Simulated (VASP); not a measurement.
## Sn2H7N4F4 (a cell with a defect): single point with PBE

Sn2H7N4F4 (a cell with a defect):

```
Sn F N H
1.0
     0.00000    6.49718    0.00000
     5.34632   -1.62430    0.00000
     1.36510    0.00000   -4.85230
Sn F N H
2 4 4 7
Direct
  0.00040 0.99778 0.00845
  0.49856 0.99449 0.00161
  0.44825 0.75728 0.74666
  0.06921 0.24395 0.25323
  0.93045 0.76001 0.75263
  0.57389 0.24646 0.24374
  0.30461 0.21805 0.76416
  0.19843 0.79215 0.22876
  0.80720 0.22137 0.77377
  0.69296 0.77363 0.23702
  0.29814 0.21861 0.56004
  0.35303 0.40836 0.77596
  0.18868 0.74539 0.44030
  0.81458 0.22671 0.56848
  0.68962 0.77295 0.44116
  0.85307 0.41082 0.78874
  0.64817 0.58303 0.22541
```

```yaml
Program: VASP 6.6.1
Task: single point
Functional: PBE
Potentials_or_basis: VASP PAW PBE potentials, release 64 (Sn_d, F, N, H)
Cutoff: 520 eV
k_mesh: 2 × 3 × 3
Occupations: fermi-dirac, width 0.05 eV
Spin: no spin polarisation
Dipole_correction: no
Further_INCAR_settings: LREAL = Auto; ALGO = Fast; EDIFF = 1e-07; NBANDS = 56
```

* Pressure: 2.0 GPa
* Largest force: 0.126 eV/Å
* Band gap on the k mesh: none (metal or under the smearing width)

Forces in eV/Å, atoms in the order of the input:
```
Sn  -0.018 -0.006  0.011
Sn   0.018 -0.010 -0.006
F   -0.097 -0.001  0.072
F    0.103 -0.004 -0.073
F   -0.089  0.000  0.071
F    0.076  0.009 -0.056
N    0.017  0.000  0.035
N   -0.012  0.001 -0.027
N    0.009  0.005  0.022
N   -0.002  0.002 -0.018
H   -0.005  0.003 -0.007
H    0.004 -0.003 -0.006
H   -0.016  0.004 -0.016
H   -0.013  0.002  0.007
H    0.008  0.003  0.005
H    0.013 -0.002 -0.012
H    0.002 -0.003 -0.002
```

Stress tensor (GPa, compression positive):
```
 1.20 -0.13  0.01
-0.13  3.01  0.01
 0.01  0.01  1.78
```

Levels at points of the mesh, in eV from the Fermi level:
```csv
k point,band 38,band 39,band 40,band 41,band 42,band 43,band 44,band 45
"(0.00, 0.00, 0.00)",-1.84,-1.62,-1.11,-0.03,0.09,3.37,5.66,6.36
"(0.50, 0.00, 0.00)",-1.82,-1.66,-1.48,-1.24,0.09,5.06,5.20,7.13
```

Wall time 4.6 min on 1 thread of Intel(R) Xeon(R) Platinum 8375C CPU @ 2.90GHz (Ice Lake), with other jobs on the host, peak memory 0.3 GiB.

Caveat: the k mesh is coarse (spacing up to 0.51 Å⁻¹), so the values aren't converged; an odd number of electrons without spin polarisation forces a metal; a magnetic or distorted state may lie lower.
